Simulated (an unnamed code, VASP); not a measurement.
# Two plane-wave programs on CrCoN2

```
Cr Co N
1.0
     2.69214    0.00000    0.00000
    -1.34607    2.33146    0.00000
     0.00000    0.00000    9.50557
Cr Co N
2 2 4
Cartesian
  0.0000 1.5543 2.3764
  1.3461 0.7772 7.1292
  0.0000 0.0000 0.0000
  0.0000 0.0000 4.7528
  1.3461 0.7772 1.0630
  0.0000 1.5543 8.4426
  0.0000 1.5543 5.8158
  1.3461 0.7772 3.6898
```

Alike in both runs: task single point; functional PBE; k mesh 12 × 12 × 4; occupations gaussian, width 0.1 eV; no spin polarisation.

|  | VASP | unnamed code |
| --- | --- | --- |
| version | VASP 6.6.1 | unnamed code |
| potentials or method | VASP PAW PBE potentials, release 64 (Cr_pv, Co, N) | scalar-relativistic, plane waves, PAW |
| plane-wave cutoff (eV) | 520 | 420 |
| valence electrons in the cell | 62 | 82 |

|  | VASP | unnamed code | unnamed code less VASP |
| --- | --- | --- | --- |
| gap on the k mesh at the Fermi level (eV) | none | none | - |
| pressure (GPa) | 31.3 | 30.9 | -0.41 |
| largest component of the traceless stress (GPa) | 7.41 | 7.43 | +0.018 |
| rms of the force components (eV/Å) | 1.249 | 1.247 | -0.0024 |

Atom by atom the forces differ by 0.002 eV/Å (rms over components). A gap of «none» marks a metal or a gap that the smearing closes. The functional is the same, so the differences come from potentials, cutoffs and numerics. The two sets of potentials don't hold the same shells in valence.

Caveats: so large a pressure means that the cell lies far from this level's equilibrium, or that cutoff or potentials fall short (VASP); the run has no spin polarisation; forces of over 1 eV/Å show positions far from the minimum, so gaps and moduli don't describe the material at rest. Spin polarisation is off, so any magnetic state and its effect on volume and gap are missing.

How long it took:

|  | VASP | unnamed code |
| --- | --- | --- |
| wall time | not given | 15 s |
| run on | 1 core | 1 thread |
| processor | AMD EPYC 9R14 (Zen 4) | Intel Xeon at 2.7 GHz |
| launch command | `mpirun -np 1 vasp_std > vasp.out` | `dft run input.yaml --threads 1 --pin off --max-ram 2560MiB --backend cpu --events-out ev --progress --plain --runs-dir out` |

Each run was timed once on a host shared with other jobs, which can slow it. A run may also have computed things that aren't shown. The unnamed code was a development build. These times show the scale of the cost.
